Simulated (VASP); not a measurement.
# HCl: band edges, masses and strain, part 7 of 10

Aim: the gap of HCl, the masses at its band edges and their response to strain. The start is a computed cell from the Materials Project.

VASP 6.6.1, plane waves and PAW; the level of theory is named at each step.

So far, least gap on mesh and path (eV): step 3 (bands on a dense mesh, PBEsol) 5.08; step 5 (bands with spin-orbit coupling, PBEsol, spin-orbit coupling) 5.06; step 8 (bands on the mesh of the strain series, PBEsol) 5.08; step 10 (bands of the strained cell, strain hydrostatic -0.5 %, PBEsol) 5.07.

## Step 14: Bands of the strained cell, strain along x -0.5 %

Level of this step: PBEsol; plane waves and PAW (H, Cl) (VASP).

INCAR reads:

```
SYSTEM = HCl
PREC = Accurate
ENCUT = 400
EDIFF = 1E-06
NELM = 100
ISMEAR = 0
SIGMA = 0.02
LREAL = .FALSE.
ALGO = Normal
GGA = PS
NBANDS = 16
LORBIT = 11
LWAVE = .FALSE.
LCHARG = .FALSE.
KPAR = 4
ISIF = 2
```

POSCAR reads:

```
HCl
1.0
   -2.1147421550      2.8741810000      2.1719040000
    2.1147421550     -2.8741810000      2.1719040000
    2.1147421550      2.8741810000     -2.1719040000
H Cl
1 1
Direct
    0.6854374480      0.6854374480      0.0000000000
    0.9825625520      0.9825625520      0.0000000000
```

KPOINTS reads:

```
Automatic mesh
0
Gamma
10 10 10
0 0 0
```

KPOINTS_OPT reads:

```
Line mode
16
Line-mode
Reciprocal
  0.00000000   0.00000000   0.00000000 GAMMA
  0.38534014  -0.38534014  -0.38534014 X

  0.38534014  -0.38534014  -0.38534014 X
  0.27809570  -0.49258458  -0.27809570 L

  0.27809570  -0.49258458  -0.27809570 L
  0.00000000  -0.50000000   0.00000000 T

  0.00000000  -0.50000000   0.00000000 T
 -0.25000000  -0.25000000  -0.25000000 W

 -0.25000000  -0.25000000  -0.25000000 W
  0.00000000   0.00000000  -0.50000000 R

  0.00000000   0.00000000  -0.50000000 R
 -0.38534014   0.38534014  -0.61465986 X1

 -0.38534014   0.38534014  -0.61465986 X1
 -0.50000000   0.50000000  -0.50000000 Z

 -0.50000000   0.50000000  -0.50000000 Z
  0.00000000   0.00000000   0.00000000 GAMMA

  0.00000000   0.00000000   0.00000000 GAMMA
 -0.39275556  -0.39275556   0.39275556 Y

 -0.39275556  -0.39275556   0.39275556 Y
 -0.50000000   0.00000000   0.00000000 S

 -0.50000000   0.00000000   0.00000000 S
 -0.25000000  -0.25000000  -0.25000000 W

 -0.27809570  -0.50741542   0.27809570 L1
 -0.39275556  -0.39275556   0.39275556 Y

 -0.60724444   0.39275556  -0.39275556 Y1
 -0.50000000   0.50000000  -0.50000000 Z
```

Potentials, in the order of the species: H and Cl (PBE family, release 64).

On the command line:

```bash
> mpirun -np 4 vasp_std
```

The log of the run:

```text
[... set-up lines as in an earlier step ...]
 entering main loop
       N       E                     dE             d eps       ncg     rms          rms(c)
DAV:   1     0.213464706082E+02    0.21346E+02   -0.25263E+03  5472   0.308E+02
DAV:   2    -0.499765445980E+01   -0.26344E+02   -0.25059E+02  7400   0.779E+01
DAV:   3    -0.632049448583E+01   -0.13228E+01   -0.13208E+01  6768   0.165E+01
DAV:   4    -0.632662495831E+01   -0.61305E-02   -0.61303E-02  7248   0.137E+00
[...]
DAV:  10    -0.616089838128E+01   -0.13265E-03   -0.14907E-04  6496   0.475E-02    0.125E-02
DAV:  11    -0.616091351944E+01   -0.15138E-04   -0.14376E-05  7616   0.175E-02    0.205E-02
DAV:  12    -0.616091403971E+01   -0.52027E-06   -0.30033E-07  6480   0.272E-03
   1 F= -.61609140E+01 E0= -.61609140E+01  d E =-.683423E-25
 Start KPOINTS_OPT (optional k-point list driver)
k-point batch [1-171\208]
       N       E                     dE             ncg
DAV:   1    -0.716038472750E+04   -0.42799E+05     5496
DAV:   2    -0.114071027371E+05   -0.42467E+04     7568
DAV:   3    -0.116206969358E+05   -0.21359E+03     6728
DAV:   4    -0.116216458857E+05   -0.94895E+00     7224
DAV:   5    -0.116216536828E+05   -0.77971E-02     6896
DAV:   6    -0.116216537817E+05   -0.98852E-04     7392
DAV:   7    -0.116216537831E+05   -0.14263E-05     5776
DAV:   8    -0.116216537832E+05   -0.11680E-06     5624
k-point batch [172-208\208]
       N       E                     dE             ncg
DAV:   1     0.266552572882E+05   -0.10928E+05     1184
DAV:   2     0.257737491833E+05   -0.88151E+03     1648
DAV:   3     0.257295032342E+05   -0.44246E+02     1416
DAV:   4     0.257293265790E+05   -0.17666E+00     1608
DAV:   5     0.257293252097E+05   -0.13694E-02     1456
DAV:   6     0.257293251933E+05   -0.16393E-04     1592
DAV:   7     0.257293251930E+05   -0.21863E-06     1208
```

Wall time 31 s (4 MPI ranks of AMD EPYC 7R43, shared host); peak memory 0.86 GiB.

OUTCAR, selected parts (step 14):

```text
  Total       -0.0822747     -0.1765955      0.0035625      0.0000000      0.0000000      0.0000000
  in kB       -2.4963448     -5.3581889      0.1080910      0.0000000      0.0000000      0.0000000
  external PRESSURE =      -2.5821476 kB  Pullay stress =       0.0000000 kB

 POSITION                                       TOTAL-FORCE (eV/Angst)
 -----------------------------------------------------------------------------------
      0.00000      0.00000      2.97741         0.000000     -0.000000     -0.000250
      0.00000      0.00000      4.26806        -0.000000      0.000000      0.000250
 -----------------------------------------------------------------------------------
    total drift:                               -0.000003     -0.000003      0.000544

  FREE ENERGIE OF THE ION-ELECTRON SYSTEM (eV)
  ---------------------------------------------------
  free  energy   TOTEN  =        -6.1609140397 eV

  energy  without entropy=       -6.1609140397  energy(sigma->0) =       -6.16091404

[... 2 parts as in an earlier step ...]

[... 1 further part left out ...]
[key lines of the parts left out:]
E-fermi :  -3.6974
```

The run ends at a pressure of -0.26 GPa, with forces up to 2.5e-4 eV/Å.

## Step 15: Strained cell, atoms relaxed, strain along x 0.5 %

Edit INCAR of step 14 so:

```diff
@@ -10,3 +10,3 @@
 GGA = PS
-NBANDS = 16
+NBANDS = 10
 LORBIT = 11
@@ -15,2 +15,5 @@
 KPAR = 4
+IBRION = 2
+NSW = 30
 ISIF = 2
+EDIFFG = -0.003
```

POSCAR reads:

```
HCl
1.0
   -2.1359958450      2.8741810000      2.1719040000
    2.1359958450     -2.8741810000      2.1719040000
    2.1359958450      2.8741810000     -2.1719040000
H Cl
1 1
Direct
    0.6854374480      0.6854374480      0.0000000000
    0.9825625520      0.9825625520      0.0000000000
```

KPOINTS is that of step 14.

On the command line:

```bash
> mpirun -np 4 vasp_std
```

The log of the run:

```text
[... set-up lines as in an earlier step ...]
 entering main loop
       N       E                     dE             d eps       ncg     rms          rms(c)
DAV:   1     0.240359295290E+02    0.24036E+02   -0.26894E+03  3428   0.491E+02
DAV:   2    -0.454033922033E+01   -0.28576E+02   -0.27615E+02  4284   0.101E+02
DAV:   3    -0.631411758752E+01   -0.17738E+01   -0.17718E+01  4088   0.263E+01
DAV:   4    -0.632658206211E+01   -0.12464E-01   -0.12462E-01  4424   0.264E+00
[...]
DAV:  11    -0.616065575077E+01   -0.10207E-04   -0.89870E-06  4468   0.186E-02    0.264E-02
DAV:  12    -0.616065866895E+01   -0.29182E-05   -0.23939E-06  3810   0.101E-02    0.448E-03
DAV:  13    -0.616065898247E+01   -0.31352E-06   -0.52964E-07  3988   0.420E-03
   1 F= -.61606590E+01 E0= -.61606590E+01  d E =-.616066E+01
[...]
reached required accuracy - stopping structural energy minimisation
```

The job ended after 13 s (4 MPI ranks; peak memory 0.64 GiB; 48 s of CPU time).

From OUTCAR (step 15):

```text
  Total       -0.0938026     -0.1811025     -0.0042386      0.0000000      0.0000000      0.0000000
  in kB       -2.8178020     -5.4402616     -0.1273261      0.0000000      0.0000000      0.0000000
  external PRESSURE =      -2.7951299 kB  Pullay stress =       0.0000000 kB

 POSITION                                       TOTAL-FORCE (eV/Angst)
 -----------------------------------------------------------------------------------
      0.00000      0.00000      2.97741         0.000000      0.000000      0.000161
      0.00000      0.00000      4.26806        -0.000000     -0.000000     -0.000161
 -----------------------------------------------------------------------------------
    total drift:                               -0.000002     -0.000002     -0.000014

  FREE ENERGIE OF THE ION-ELECTRON SYSTEM (eV)
  ---------------------------------------------------
  free  energy   TOTEN  =        -6.1606589825 eV

  energy  without entropy=       -6.1606589825  energy(sigma->0) =       -6.16065898

[... 2 parts as in an earlier step ...]

[... 2 further parts left out ...]
[key lines of the parts left out:]
E-fermi :  -3.7496
```

Hardly anything moved in the relaxation; the energy changed by under 0.2 meV an atom.

## Step 16: Bands of the strained cell, strain along x 0.5 %

Edit INCAR of step 15 so:

```diff
@@ -10,3 +10,3 @@
 GGA = PS
-NBANDS = 10
+NBANDS = 16
 LORBIT = 11
@@ -15,5 +15,2 @@
 KPAR = 4
-IBRION = 2
-NSW = 30
 ISIF = 2
-EDIFFG = -0.003
```

POSCAR is that of step 15.

KPOINTS is that of step 15.

Edit KPOINTS_OPT of step 14 so:

```diff
@@ -5,8 +5,8 @@
   0.00000000   0.00000000   0.00000000 GAMMA
-  0.38534014  -0.38534014  -0.38534014 X
+  0.38807422  -0.38807422  -0.38807422 X
 
-  0.38534014  -0.38534014  -0.38534014 X
-  0.27809570  -0.49258458  -0.27809570 L
+  0.38807422  -0.38807422  -0.38807422 X
+  0.28082978  -0.49531866  -0.28082978 L
 
-  0.27809570  -0.49258458  -0.27809570 L
+  0.28082978  -0.49531866  -0.28082978 L
   0.00000000  -0.50000000   0.00000000 T
@@ -20,5 +20,5 @@
   0.00000000   0.00000000  -0.50000000 R
- -0.38534014   0.38534014  -0.61465986 X1
+ -0.38807422   0.38807422  -0.61192578 X1
 
- -0.38534014   0.38534014  -0.61465986 X1
+ -0.38807422   0.38807422  -0.61192578 X1
  -0.50000000   0.50000000  -0.50000000 Z
@@ -37,3 +37,3 @@
 
- -0.27809570  -0.50741542   0.27809570 L1
+ -0.28082978  -0.50468134   0.28082978 L1
  -0.39275556  -0.39275556   0.39275556 Y
```

On the command line:

```bash
> mpirun -np 4 vasp_std
```

The log of the run:

```text
[... set-up lines as in an earlier step ...]
 entering main loop
       N       E                     dE             d eps       ncg     rms          rms(c)
DAV:   1     0.212179172270E+02    0.21218E+02   -0.24850E+03  5480   0.306E+02
DAV:   2    -0.499793320081E+01   -0.26216E+02   -0.25101E+02  7344   0.781E+01
DAV:   3    -0.632054370457E+01   -0.13226E+01   -0.13206E+01  6800   0.164E+01
DAV:   4    -0.632663365593E+01   -0.60900E-02   -0.60898E-02  7112   0.137E+00
[...]
DAV:  10    -0.616064325561E+01   -0.13766E-03   -0.15689E-04  6504   0.488E-02    0.115E-02
DAV:  11    -0.616065612317E+01   -0.12868E-04   -0.12725E-05  7672   0.165E-02    0.195E-02
DAV:  12    -0.616065677994E+01   -0.65677E-06   -0.33478E-07  6408   0.286E-03
   1 F= -.61606568E+01 E0= -.61606568E+01  d E =-.895030E-15
 Start KPOINTS_OPT (optional k-point list driver)
k-point batch [1-171\208]
       N       E                     dE             ncg
DAV:   1    -0.721310436228E+04   -0.43052E+05     5472
DAV:   2    -0.114620810520E+05   -0.42490E+04     7520
DAV:   3    -0.116747292873E+05   -0.21265E+03     6872
DAV:   4    -0.116756487989E+05   -0.91951E+00     7248
DAV:   5    -0.116756562740E+05   -0.74751E-02     6920
DAV:   6    -0.116756563693E+05   -0.95275E-04     7400
DAV:   7    -0.116756563707E+05   -0.13748E-05     5912
DAV:   8    -0.116756563708E+05   -0.11377E-06     5656
k-point batch [172-208\208]
       N       E                     dE             ncg
DAV:   1     0.264883747816E+05   -0.10806E+05     1184
DAV:   2     0.256537525900E+05   -0.83462E+03     1664
DAV:   3     0.256127603708E+05   -0.40992E+02     1424
DAV:   4     0.256125990419E+05   -0.16133E+00     1608
DAV:   5     0.256125977784E+05   -0.12636E-02     1472
DAV:   6     0.256125977631E+05   -0.15337E-04     1600
DAV:   7     0.256125977628E+05   -0.20575E-06     1184
```

Run time: 32 s. Hardware: 4 MPI ranks; peak memory 0.89 GiB; 2 min of CPU time.

Parts of OUTCAR (step 16):

```text
  Total       -0.0887669     -0.1755781      0.0011844      0.0000000      0.0000000      0.0000000
  in kB       -2.6665317     -5.2743112      0.0355777      0.0000000      0.0000000      0.0000000
  external PRESSURE =      -2.6350884 kB  Pullay stress =       0.0000000 kB

 POSITION                                       TOTAL-FORCE (eV/Angst)
 -----------------------------------------------------------------------------------
      0.00000      0.00000      2.97741         0.000000      0.000000      0.000509
      0.00000      0.00000      4.26806        -0.000000     -0.000000     -0.000509
 -----------------------------------------------------------------------------------
    total drift:                               -0.000003     -0.000003      0.000550

  FREE ENERGIE OF THE ION-ELECTRON SYSTEM (eV)
  ---------------------------------------------------
  free  energy   TOTEN  =        -6.1606567799 eV

  energy  without entropy=       -6.1606567799  energy(sigma->0) =       -6.16065678

[... 2 parts as in an earlier step ...]

[... 1 further part left out ...]
[key lines of the parts left out:]
E-fermi :  -3.7939
```

Electronic bands along the path, in eV, zero at the valence-band top; v1 is the highest filled band, c1 the lowest empty one:

| point | v3 | v2 | v1 | c1 | c2 | c3 | c4 |
| --- | --- | --- | --- | --- | --- | --- | --- |
| Γ | -3.71 | -0.01 | 0.00 | 5.10 | 8.76 | 11.87 | 12.71 |
| 0.53 of the way | -3.77 | -0.65 | -0.32 | 5.92 | 9.23 | 11.11 | 12.34 |
| X | -3.92 | -0.83 | -0.57 | 5.73 | 9.74 | 11.48 | 13.22 |
| 0.47 of the way | -3.98 | -0.80 | -0.56 | 5.92 | 9.76 | 11.33 | 12.59 |
| L | -4.13 | -0.73 | -0.51 | 6.58 | 9.78 | 10.92 | 11.75 |
| 0.47 of the way | -4.29 | -0.57 | -0.49 | 7.88 | 8.99 | 10.11 | 11.92 |
| T | -4.36 | -0.59 | -0.36 | 8.35 | 9.05 | 9.71 | 11.46 |
| 0.47 of the way | -4.36 | -0.60 | -0.38 | 8.70 | 8.99 | 9.95 | 11.25 |
| W | -4.35 | -0.63 | -0.41 | 8.95 | 9.28 | 10.37 | 10.83 |
| 0.47 of the way | -4.12 | -0.88 | -0.20 | 7.16 | 9.73 | 10.75 | 10.92 |
| R | -3.81 | -1.05 | -0.09 | 5.83 | 10.45 | 10.62 | 11.48 |
| 0.53 of the way | -3.86 | -0.92 | -0.37 | 5.87 | 10.03 | 10.87 | 12.14 |
| X1 | -3.92 | -0.83 | -0.57 | 5.73 | 9.74 | 11.48 | 13.22 |
| 0.53 of the way | -3.95 | -0.92 | -0.44 | 5.61 | 9.45 | 11.75 | 13.99 |
| Z | -3.96 | -0.95 | -0.40 | 5.57 | 9.32 | 11.85 | 14.51 |
| 0.47 of the way | -3.85 | -0.62 | -0.22 | 5.74 | 8.95 | 12.07 | 12.75 |
| Γ | -3.71 | -0.01 | 0.00 | 5.10 | 8.76 | 11.87 | 12.71 |
| 0.47 of the way | -4.27 | -0.25 | -0.07 | 7.23 | 9.38 | 10.64 | 12.13 |
| Y | -4.17 | -0.84 | -0.33 | 6.42 | 9.64 | 11.30 | 12.50 |
| 0.47 of the way | -4.34 | -0.61 | -0.23 | 7.63 | 9.36 | 10.88 | 11.86 |
| S | -4.42 | -0.41 | -0.14 | 8.45 | 8.85 | 10.57 | 11.50 |
| 0.47 of the way | -4.39 | -0.41 | -0.37 | 8.87 | 9.15 | 9.96 | 11.14 |
| W | -4.35 | -0.63 | -0.41 | 8.95 | 9.28 | 10.37 | 10.83 |
| jump to L1 | -4.13 | -0.73 | -0.51 | 6.58 | 9.78 | 10.92 | 11.75 |
| 0.47 of the way | -4.16 | -0.80 | -0.39 | 6.47 | 9.76 | 11.17 | 11.94 |
| Y | -4.17 | -0.84 | -0.33 | 6.42 | 9.64 | 11.30 | 12.50 |

Of the projections kept (H, Cl), the largest for each band there; the rest of the weight can lie on other orbitals:

| point | v3 | v2 | v1 | c1 | c2 | c3 | c4 |
| --- | --- | --- | --- | --- | --- | --- | --- |
| Γ | Cl 0.74 | Cl 0.99 | Cl 0.99 | Cl 0.72 | H 0.62 | H 0.94 | - |
| X | Cl 0.74 | Cl 0.99 | Cl 0.99 | Cl 0.51 | Cl 0.96 | Cl 0.99 | Cl 0.64 |
| L | Cl 0.73 | Cl 0.99 | Cl 0.99 | Cl 0.55 | Cl 0.87 | Cl 0.94 | Cl 0.73 |
| T | Cl 0.73 | Cl 0.99 | Cl 0.99 | Cl 0.58 | Cl 0.63 | H 0.92 | Cl 0.58 |
| W | Cl 0.73 | Cl 0.99 | Cl 0.99 | Cl 0.66 | Cl 0.84 | Cl 0.88 | H 0.91 |
| R | Cl 0.74 | Cl 0.99 | Cl 0.99 | Cl 0.56 | Cl 0.99 | H 0.62 | H 0.86 |

The electronic bands as a text plot (rows in eV, shown from -4.4 to 11.1 only; labels by their first letter):

```
   10.8 |    ++   +     ++++++++++            +++++ +++++ +++
   10.1 |          ++  ++++ ++++++               ++      ++++
    9.5 |    +++++++ ++  +++      ++++++       ++  +++    +++++++
    8.8 |++++       +++++++             +++++++       +++++++
    8.2 |           +++                         ++    +++
    7.5 |          +       +                   +  +  +
    6.9 |         +         +                       +
    6.2 |    ++  +           +                +    +         +++
    5.6 | +++  ++             +++++++++++++  +                  +
    5.0 |+                                 ++
    4.3 |
    3.7 |
    3.0 |
    2.4 |
    1.7 |
    1.1 |
    0.4 |
   -0.2 |*****    * ************** ******************************
   -0.9 |   *****************************        *****     ******
   -1.5 |
   -2.2 |
   -2.8 |
   -3.5 |****                             ***
   -4.1 |    *****************************   ********************
         Γ      X L   T  W    R   X  Z      Γ      Y    S  W|Y|YZ
```

On this path the gap is direct, 5.10 eV, with the valence top at Γ and the conduction bottom at Γ.

## Step 17: Strained cell, atoms relaxed

Edit INCAR of step 16 so:

```diff
@@ -10,3 +10,3 @@
 GGA = PS
-NBANDS = 16
+NBANDS = 10
 LORBIT = 11
@@ -15,2 +15,5 @@
 KPAR = 4
+IBRION = 2
+NSW = 30
 ISIF = 2
+EDIFFG = -0.003
```

POSCAR reads:

```
HCl
1.0
   -2.1253690000      2.8598100950      2.1719040000
    2.1253690000     -2.8598100950      2.1719040000
    2.1253690000      2.8598100950     -2.1719040000
H Cl
1 1
Direct
    0.6854374480      0.6854374480      0.0000000000
    0.9825625520      0.9825625520      0.0000000000
```

KPOINTS is that of step 16.

On the command line:

```bash
> mpirun -np 4 vasp_std
```

The log of the run:

```text
[... set-up lines as in an earlier step ...]
 entering main loop
       N       E                     dE             d eps       ncg     rms          rms(c)
DAV:   1     0.242949679264E+02    0.24295E+02   -0.27123E+03  3436   0.494E+02
DAV:   2    -0.451418292840E+01   -0.28809E+02   -0.27728E+02  4282   0.101E+02
DAV:   3    -0.631431403007E+01   -0.18001E+01   -0.17982E+01  4120   0.268E+01
DAV:   4    -0.632669334087E+01   -0.12379E-01   -0.12378E-01  4332   0.265E+00
[...]
DAV:  11    -0.616137385500E+01   -0.99303E-05   -0.88652E-06  4458   0.184E-02    0.261E-02
DAV:  12    -0.616137673284E+01   -0.28778E-05   -0.23768E-06  3804   0.101E-02    0.447E-03
DAV:  13    -0.616137704491E+01   -0.31207E-06   -0.53302E-07  3992   0.422E-03
   1 F= -.61613770E+01 E0= -.61613770E+01  d E =-.616138E+01
[...]
reached required accuracy - stopping structural energy minimisation
```

Run time: 12 s. Hardware: 4 MPI ranks; peak memory 0.65 GiB; 48 s of CPU time.

OUTCAR, selected parts (step 17):

```text
  Total       -0.0914295     -0.1815638      0.0000498      0.0000000      0.0000000      0.0000000
  in kB       -2.7741173     -5.5089360      0.0015105      0.0000000      0.0000000      0.0000000
  external PRESSURE =      -2.7605143 kB  Pullay stress =       0.0000000 kB

 POSITION                                       TOTAL-FORCE (eV/Angst)
 -----------------------------------------------------------------------------------
      0.00000      0.00000      2.97741        -0.000000     -0.000000     -0.001256
      0.00000      0.00000      4.26806         0.000000      0.000000      0.001256
 -----------------------------------------------------------------------------------
    total drift:                               -0.000002     -0.000001      0.000020

  FREE ENERGIE OF THE ION-ELECTRON SYSTEM (eV)
  ---------------------------------------------------
  free  energy   TOTEN  =        -6.1613770449 eV

  energy  without entropy=       -6.1613770449  energy(sigma->0) =       -6.16137704

[... 2 parts as in an earlier step ...]

[... 2 further parts left out ...]
[key lines of the parts left out:]
E-fermi :  -3.6862
```

(Part 7 of 10 ends here.)

[Lines on the potential files, build, host, timing and source positions are cut from VASP's logs without a mark.]

[Logs are printed without paths, hosts, clocks, repeated set-up lines and the standing remarks that a program may print on its own settings, such as how far it seeks lower states.]

[Hosts, paths, dates, database ids (printed as entryN), source tags and the programs' standing remarks are cut or masked in the printed files.]

[In band tables of VASP the shares of atoms and orbitals are scaled to a sum of 1 inside the atoms' spheres.]
